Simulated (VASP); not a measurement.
# MgBr2: NMR shieldings, part 2 of 3

What are the shielding tensors of MgBr2? The cell is of the CdI2 type, one of the forms listed for this formula, which need not be the common one. The start is a cell from a database of measured crystal structures.

VASP 6.6.1, plane waves and PAW; the level of theory is named at each step.

So far. Step 2 (Ground state): The cell has a gap of 3.95 eV on this mesh and a pressure of -2.6 GPa, which holds the misfit of the given cell and coordinates with this functional, and any error of cutoff, mesh and data sets. Spin-orbit coupling is left out, which can shift or reorder these edges. Forces of up to 0.48 eV/Å remain in these settings, with PBE data sets under LDA.

The database entry behind the starting cell has ideal inner coordinates that were not refined, so it need not match the best structure at ambient conditions.

## Step 3: Shielding tensors

This step: chemical shifts by linear response (GIPAW), LDA; plane waves and PAW (Br, Mg) (VASP 6.6.1).

LCHIMAG computes the induced currents by linear response. It needs tightly converged orbitals and a cutoff well above the default; LEFG adds the field gradients at no cost.

File INCAR:

```
SYSTEM = MgBr2
PREC = Accurate
ENCUT = 310
EDIFF = 1E-09
NELM = 100
ISMEAR = 0
SIGMA = 0.01
LREAL = .FALSE.
ALGO = Normal
GGA = CA
NBANDS = 14
LWAVE = .FALSE.
LCHARG = .FALSE.
KPAR = 2
LCHIMAG = .TRUE.
LEFG = .TRUE.
DQ = 0.001
ICHIBARE = 1
LNMR_SYM_RED = .TRUE.
```

File POSCAR:

```
MgBr2
1.0
    3.8100000000      0.0000000000      0.0000000000
   -1.9050000000      3.2995567884      0.0000000000
    0.0000000000      0.0000000000      6.2600000000
Br Mg
2 1
Direct
    0.6666666667      0.3333333333      0.7500000000
    0.3333333333      0.6666666667      0.2500000000
    0.0000000000      0.0000000000      0.0000000000
```

File KPOINTS:

```
Automatic mesh
0
Gamma
6 6 3
0 0 0
```

Potentials, in the order of the species: Br and Mg (LDA family, release 64).

Started as:

```sh
$ mpirun -np 2 vasp_std
```

Log:

```text
[banner, memory and clock lines left out]
running    2 mpi-ranks, on    1 nodes
 distrk:  each k-point on    1 cores,    2 groups
 distr:  one band on    1 cores,    1 groups

 POSCAR found type information on POSCAR BrMg
 POSCAR found :  2 types and       3 ions
 LDA part: xc-table for (Slater(with rela. corr.)+CA(PZ))
 , standard interpolation
 POSCAR, INCAR and KPOINTS ok, starting setup
 FFT: planning ... GRIDC
 FFT: planning ... GRID_SOFT
 FFT: planning ... GRID
 WAVECAR not read
 entering main loop
       N       E                     dE             d eps       ncg     rms          rms(c)
DAV:   1     0.617269379670E+02    0.61727E+02   -0.48729E+03   484   0.612E+02
DAV:   2    -0.645477954717E+01   -0.68182E+02   -0.63174E+02   686   0.136E+02
DAV:   3    -0.108516325058E+02   -0.43969E+01   -0.43853E+01   626   0.390E+01
DAV:   4    -0.108848118135E+02   -0.33179E-01   -0.33177E-01   542   0.428E+00
DAV:   5    -0.108851197664E+02   -0.30795E-03   -0.30795E-03   638   0.407E-01    0.399E+00
DAV:   6    -0.106725589127E+02    0.21256E+00   -0.20824E-01   482   0.252E+00    0.253E+00
DAV:   7    -0.106304108262E+02    0.42148E-01   -0.99845E-02   554   0.171E+00    0.863E-01
DAV:   8    -0.106270576220E+02    0.33532E-02   -0.76366E-03   536   0.526E-01    0.666E-02
DAV:   9    -0.106269904582E+02    0.67164E-04   -0.37257E-04   614   0.142E-01    0.621E-02
DAV:  10    -0.106269874484E+02    0.30098E-05   -0.38717E-05   548   0.381E-02    0.232E-02
DAV:  11    -0.106269847231E+02    0.27253E-05   -0.82618E-06   584   0.178E-02    0.596E-03
DAV:  12    -0.106269845223E+02    0.20086E-06   -0.58881E-07   572   0.500E-03    0.281E-03
DAV:  13    -0.106269845108E+02    0.11464E-07   -0.89903E-08   578   0.186E-03    0.112E-03
DAV:  14    -0.106269845076E+02    0.32312E-08   -0.81193E-09   554   0.615E-04    0.325E-04
DAV:  15    -0.106269845074E+02    0.20236E-09   -0.44775E-10   322   0.136E-04
ion   1
     0.0000000     0.0000000    -0.0000000     0.0425930     0.0000000     0.0000000
     0.0000501     0.0000000    -0.0000000     0.0425930     0.0000000     0.0000000
     0.0000689     0.0000000    -0.0000000     0.0425930     0.0000000     0.0000000
     0.0000949     0.0000000    -0.0000000     0.0425930     0.0000000     0.0000000
     0.0001307     0.0000000    -0.0000000     0.0425930     0.0000000     0.0000000

     0.0000000     0.0000000    -0.0000000     6.6681728     0.0000000     0.0000000
     0.0000501     0.0000000    -0.0000000     6.6679044     0.0000000     0.0000000
     0.0000689     0.0000000    -0.0000000     6.6677577     0.0000000     0.0000000
     0.0000949     0.0000000    -0.0000000     6.6675223     0.0000000     0.0000000
     0.0001307     0.0000000    -0.0000000     6.6671463     0.0000000     0.0000000

ion   2
     0.0000000     0.0000000    -0.0000000     0.0425930     0.0000000     0.0000000
     0.0000501     0.0000000    -0.0000000     0.0425930     0.0000000     0.0000000
     0.0000689     0.0000000    -0.0000000     0.0425930     0.0000000     0.0000000
     0.0000949     0.0000000    -0.0000000     0.0425930     0.0000000     0.0000000
     0.0001307     0.0000000    -0.0000000     0.0425930     0.0000000     0.0000000

     0.0000000     0.0000000    -0.0000000     6.6681728     0.0000000     0.0000000
     0.0000501     0.0000000    -0.0000000     6.6679044     0.0000000     0.0000000
     0.0000689     0.0000000    -0.0000000     6.6677577     0.0000000     0.0000000
     0.0000949     0.0000000    -0.0000000     6.6675223     0.0000000     0.0000000
     0.0001307     0.0000000    -0.0000000     6.6671463     0.0000000     0.0000000

ion   3
     0.0000000     0.0000000    -0.0000000    -0.0303944    -0.0000000     0.0000000
     0.0000337     0.0000000    -0.0000000    -0.0303944    -0.0000000     0.0000000
     0.0000464     0.0000000    -0.0000000    -0.0303944    -0.0000000     0.0000000
     0.0000638     0.0000000    -0.0000000    -0.0303944    -0.0000000     0.0000000
     0.0000879     0.0000000    -0.0000000    -0.0303944    -0.0000000     0.0000000

     0.0000000     0.0000000    -0.0000000    -0.3242710     0.0000000     0.0000000
     0.0000337     0.0000000    -0.0000000    -0.3242706     0.0000000     0.0000000
     0.0000464     0.0000000    -0.0000000    -0.3242704     0.0000000     0.0000000
     0.0000638     0.0000000    -0.0000000    -0.3242701     0.0000000     0.0000000
     0.0000879     0.0000000    -0.0000000    -0.3242695     0.0000000     0.0000000

   1 F= -.10626985E+02 E0= -.10626985E+02  d E =-.722511E-56
DAV:   1    -0.672571966240E+02   -0.67257E+02   -0.57686E-11   238   0.289E-05
DAV:   2    -0.672571966241E+02   -0.35840E-10   -0.21192E-12   238   0.947E-06
BDIR= 1  IDIR= 2  IQ= -1
DAV:   1    -0.134501053234E+03   -0.13450E+03   -0.95390E-03  1132   0.588E-01
DAV:   2    -0.134501147182E+03   -0.93948E-04   -0.93948E-04  1132   0.169E-01
DAV:   3    -0.134501147478E+03   -0.29552E-06   -0.29549E-06  1248   0.119E-02
DAV:   4    -0.134501147480E+03   -0.27584E-08   -0.27746E-08  1198   0.114E-03
DAV:   5    -0.134501147480E+03   -0.66450E-10   -0.36528E-10   910   0.130E-04
       N       E                     dE             d eps       ncg     rms
RMM:   1    -0.625366638321E+02   -0.62537E+02   -0.13255E+02  1783   0.397E+01
RMM:   2    -0.639124829352E+02   -0.13758E+01   -0.32951E+00  1960   0.543E+00
RMM:   3    -0.639886920342E+02   -0.76209E-01   -0.70007E-02  1992   0.848E-01
RMM:   4    -0.639917823515E+02   -0.30903E-02   -0.63622E-03  2017   0.198E-01
RMM:   5    -0.639921039868E+02   -0.32164E-03   -0.40129E-04  2032   0.491E-02
RMM:   6    -0.639921251348E+02   -0.21148E-04   -0.48429E-05  2038   0.139E-02
RMM:   7    -0.639921277660E+02   -0.26313E-05   -0.32617E-06  1829   0.377E-03
RMM:   8    -0.639921279445E+02   -0.17846E-06   -0.43833E-07  1637   0.114E-03
RMM:   9    -0.639921279668E+02   -0.22309E-07   -0.27927E-08  1476   0.330E-04
RMM:  10    -0.639921279683E+02   -0.15388E-08   -0.36695E-09  1376   0.122E-04
RMM:  11    -0.639921279685E+02   -0.20981E-09   -0.25440E-10  1290   0.606E-05
BDIR= 1  IDIR= 2  IQ=  0
DAV:   1    -0.134514393629E+03   -0.13451E+03   -0.68494E-11   512   0.587E-05
DAV:   2    -0.134514393629E+03   -0.28251E-10   -0.51922E-12   494   0.192E-05
       N       E                     dE             d eps       ncg     rms
RMM:   1    -0.625364736585E+02   -0.62536E+02   -0.13253E+02  1782   0.397E+01
RMM:   2    -0.639099524398E+02   -0.13735E+01   -0.32813E+00  1959   0.543E+00
RMM:   3    -0.639859710880E+02   -0.76019E-01   -0.69862E-02  1979   0.847E-01
RMM:   4    -0.639890518577E+02   -0.30808E-02   -0.63385E-03  2003   0.198E-01
[...]
N       E                     dE             d eps       ncg     rms
RMM:   1    -0.626131257152E+02   -0.62613E+02   -0.13447E+02  1807   0.401E+01
RMM:   2    -0.639023811182E+02   -0.12893E+01   -0.32030E+00  1992   0.547E+00
RMM:   3    -0.639810169004E+02   -0.78636E-01   -0.81634E-02  2006   0.931E-01
RMM:   4    -0.639848201613E+02   -0.38033E-02   -0.71967E-03  2012   0.228E-01
RMM:   5    -0.639852221139E+02   -0.40195E-03   -0.58967E-04  2021   0.611E-02
RMM:   6    -0.639852572508E+02   -0.35137E-04   -0.80808E-05  2019   0.179E-02
RMM:   7    -0.639852606794E+02   -0.34286E-05   -0.52822E-06  1844   0.485E-03
RMM:   8    -0.639852610002E+02   -0.32079E-06   -0.65598E-07  1706   0.150E-03
RMM:   9    -0.639852610399E+02   -0.39658E-07   -0.65899E-08  1548   0.463E-04
RMM:  10    -0.639852610440E+02   -0.41151E-08   -0.86001E-09  1438   0.166E-04
RMM:  11    -0.639852610445E+02   -0.51887E-09   -0.85817E-10  1310   0.725E-05
BDIR= 3  IDIR= 1  IQ=  0
DAV:   1    -0.134514393629E+03   -0.13451E+03   -0.68774E-11   512   0.587E-05
DAV:   2    -0.134514393629E+03    0.18332E-10   -0.55882E-12   494   0.192E-05
       N       E                     dE             d eps       ncg     rms
RMM:   1    -0.626336987095E+02   -0.62634E+02   -0.13457E+02  1805   0.401E+01
RMM:   2    -0.639230729645E+02   -0.12894E+01   -0.31982E+00  1992   0.547E+00
RMM:   3    -0.640016526848E+02   -0.78580E-01   -0.81480E-02  2006   0.930E-01
RMM:   4    -0.640054433609E+02   -0.37907E-02   -0.71733E-03  2003   0.228E-01
RMM:   5    -0.640058432960E+02   -0.39994E-03   -0.58581E-04  2010   0.609E-02
RMM:   6    -0.640058781561E+02   -0.34860E-04   -0.80153E-05  2006   0.178E-02
RMM:   7    -0.640058815513E+02   -0.33952E-05   -0.52282E-06  1821   0.482E-03
RMM:   8    -0.640058818700E+02   -0.31862E-06   -0.66332E-07  1675   0.149E-03
RMM:   9    -0.640058819077E+02   -0.37701E-07   -0.62568E-08  1518   0.449E-04
RMM:  10    -0.640058819115E+02   -0.38761E-08   -0.78807E-09  1413   0.161E-04
RMM:  11    -0.640058819120E+02   -0.50208E-09   -0.83752E-10  1285   0.724E-05
BDIR= 3  IDIR= 1  IQ=  1
DAV:   1    -0.134513551876E+03   -0.13451E+03   -0.95297E-03  1150   0.588E-01
DAV:   2    -0.134513646444E+03   -0.94568E-04   -0.94568E-04  1114   0.169E-01
DAV:   3    -0.134513646744E+03   -0.30006E-06   -0.30009E-06  1272   0.119E-02
DAV:   4    -0.134513646747E+03   -0.28587E-08   -0.28245E-08  1144   0.114E-03
DAV:   5    -0.134513646747E+03   -0.92371E-11   -0.38411E-10   998   0.130E-04
       N       E                     dE             d eps       ncg     rms
RMM:   1    -0.626533346893E+02   -0.62653E+02   -0.13467E+02  1805   0.401E+01
RMM:   2    -0.639427949299E+02   -0.12895E+01   -0.31931E+00  1992   0.547E+00
RMM:   3    -0.640213337767E+02   -0.78539E-01   -0.81346E-02  2006   0.930E-01
RMM:   4    -0.640251132451E+02   -0.37795E-02   -0.71537E-03  2012   0.228E-01
RMM:   5    -0.640255115299E+02   -0.39828E-03   -0.58311E-04  2021   0.609E-02
RMM:   6    -0.640255461541E+02   -0.34624E-04   -0.79576E-05  2019   0.178E-02
RMM:   7    -0.640255495221E+02   -0.33680E-05   -0.51865E-06  1844   0.483E-03
RMM:   8    -0.640255498376E+02   -0.31551E-06   -0.65696E-07  1707   0.149E-03
RMM:   9    -0.640255498748E+02   -0.37147E-07   -0.61519E-08  1545   0.448E-04
RMM:  10    -0.640255498786E+02   -0.38020E-08   -0.77208E-09  1435   0.161E-04
RMM:  11    -0.640255498790E+02   -0.49013E-09   -0.81734E-10  1310   0.722E-05
BDIR= 3  IDIR= 2  IQ= -1
DAV:   1    -0.134501053234E+03   -0.13450E+03   -0.95390E-03  1132   0.588E-01
DAV:   2    -0.134501147182E+03   -0.93948E-04   -0.93948E-04  1132   0.169E-01
DAV:   3    -0.134501147478E+03   -0.29541E-06   -0.29549E-06  1248   0.119E-02
DAV:   4    -0.134501147480E+03   -0.28152E-08   -0.27746E-08  1198   0.114E-03
DAV:   5    -0.134501147480E+03   -0.95497E-11   -0.36532E-10   910   0.130E-04
       N       E                     dE             d eps       ncg     rms
RMM:   1    -0.625919573626E+02   -0.62592E+02   -0.13419E+02  1778   0.402E+01
RMM:   2    -0.639174056744E+02   -0.13254E+01   -0.34014E+00  1923   0.559E+00
RMM:   3    -0.639979674204E+02   -0.80562E-01   -0.78702E-02  1921   0.931E-01
RMM:   4    -0.640016459304E+02   -0.36785E-02   -0.73311E-03  1936   0.227E-01
RMM:   5    -0.640020186445E+02   -0.37271E-03   -0.53325E-04  1942   0.588E-02
RMM:   6    -0.640020499417E+02   -0.31297E-04   -0.70624E-05  1946   0.171E-02
RMM:   7    -0.640020531915E+02   -0.32498E-05   -0.48904E-06  1713   0.469E-03
RMM:   8    -0.640020534889E+02   -0.29741E-06   -0.61164E-07  1587   0.145E-03
RMM:   9    -0.640020535272E+02   -0.38337E-07   -0.61001E-08  1428   0.457E-04
RMM:  10    -0.640020535311E+02   -0.38558E-08   -0.84629E-09  1302   0.164E-04
RMM:  11    -0.640020535315E+02   -0.46411E-09   -0.73685E-10  1157   0.704E-05
BDIR= 3  IDIR= 2  IQ=  0
DAV:   1    -0.134514393629E+03   -0.13451E+03   -0.68867E-11   512   0.587E-05
DAV:   2    -0.134514393629E+03   -0.21316E-11   -0.48283E-12   494   0.192E-05
       N       E                     dE             d eps       ncg     rms
RMM:   1    -0.625966866187E+02   -0.62597E+02   -0.13420E+02  1777   0.402E+01
RMM:   2    -0.639214220888E+02   -0.13247E+01   -0.33955E+00  1922   0.559E+00
RMM:   3    -0.640018116245E+02   -0.80390E-01   -0.78548E-02  1915   0.931E-01
RMM:   4    -0.640054767510E+02   -0.36651E-02   -0.72954E-03  1930   0.226E-01
RMM:   5    -0.640058473114E+02   -0.37056E-03   -0.53028E-04  1931   0.587E-02
RMM:   6    -0.640058783852E+02   -0.31074E-04   -0.70132E-05  1942   0.170E-02
RMM:   7    -0.640058815979E+02   -0.32127E-05   -0.48317E-06  1697   0.467E-03
RMM:   8    -0.640058818913E+02   -0.29340E-06   -0.60299E-07  1570   0.144E-03
RMM:   9    -0.640058819289E+02   -0.37645E-07   -0.59792E-08  1412   0.454E-04
RMM:  10    -0.640058819327E+02   -0.37799E-08   -0.82998E-09  1300   0.163E-04
RMM:  11    -0.640058819331E+02   -0.45145E-09   -0.71414E-10  1147   0.700E-05
BDIR= 3  IDIR= 2  IQ=  1
DAV:   1    -0.134527552410E+03   -0.13453E+03   -0.95340E-03  1138   0.588E-01
DAV:   2    -0.134527646314E+03   -0.93904E-04   -0.93904E-04  1120   0.169E-01
DAV:   3    -0.134527646608E+03   -0.29428E-06   -0.29429E-06  1260   0.119E-02
DAV:   4    -0.134527646611E+03   -0.27876E-08   -0.27518E-08  1180   0.114E-03
DAV:   5    -0.134527646611E+03   -0.52722E-10   -0.35631E-10   916   0.130E-04
       N       E                     dE             d eps       ncg     rms
RMM:   1    -0.626005067324E+02   -0.62601E+02   -0.13421E+02  1778   0.402E+01
RMM:   2    -0.639244340598E+02   -0.13239E+01   -0.33889E+00  1921   0.559E+00
RMM:   3    -0.640046569487E+02   -0.80223E-01   -0.78396E-02  1916   0.931E-01
RMM:   4    -0.640083053177E+02   -0.36484E-02   -0.72250E-03  1935   0.226E-01
RMM:   5    -0.640086772968E+02   -0.37198E-03   -0.53852E-04  1945   0.590E-02
RMM:   6    -0.640087082609E+02   -0.30964E-04   -0.69530E-05  1946   0.170E-02
RMM:   7    -0.640087114408E+02   -0.31799E-05   -0.47901E-06  1712   0.467E-03
RMM:   8    -0.640087117305E+02   -0.28971E-06   -0.59507E-07  1583   0.144E-03
RMM:   9    -0.640087117676E+02   -0.37025E-07   -0.58730E-08  1428   0.453E-04
RMM:  10    -0.640087117713E+02   -0.37095E-08   -0.81483E-09  1308   0.163E-04
RMM:  11    -0.640087117717E+02   -0.43877E-09   -0.68957E-10  1158   0.701E-05
       N       E                     dE             d eps       ncg     rms
RLQ:   1    -0.229538410818E+00   -0.22954E+00   -0.40443E-01  1268   0.206E+00
RLQ:   2    -0.235769197475E+00   -0.62308E-02   -0.12027E-02  1770   0.322E-01
RLQ:   3    -0.236245292816E+00   -0.47610E-03   -0.55387E-04  1770   0.597E-02
RLQ:   4    -0.236271122230E+00   -0.25829E-04   -0.53546E-05  1721   0.141E-02
RLQ:   5    -0.236273971564E+00   -0.28493E-05   -0.45789E-06  1538   0.392E-03
RLQ:   6    -0.236274227970E+00   -0.25641E-06   -0.52826E-07  1351   0.113E-03
RLQ:   7    -0.236274258386E+00   -0.30416E-07   -0.52681E-08  1215   0.363E-04
RLQ:   8    -0.236274261556E+00   -0.31705E-08   -0.64393E-09  1086   0.130E-04
RLQ:   9    -0.236274261940E+00   -0.38435E-09   -0.68227E-10   922   0.638E-05
```

The job ended after 99 s (2 MPI ranks of Intel Xeon 6975P-C (Granite Rapids), shared host; peak memory 0.43 GiB; 3 min of CPU time).

(Part 2 of 3 ends here.)

[Lines on the potential files, build, host, timing and source positions are cut from VASP's logs without a mark.]

[Logs are printed without paths, hosts, clocks, repeated set-up lines and the standing remarks that a program may print on its own settings, such as how far it seeks lower states.]

[Hosts, paths, dates, database ids (printed as entryN), source tags and the programs' standing remarks are cut or masked in the printed files.]
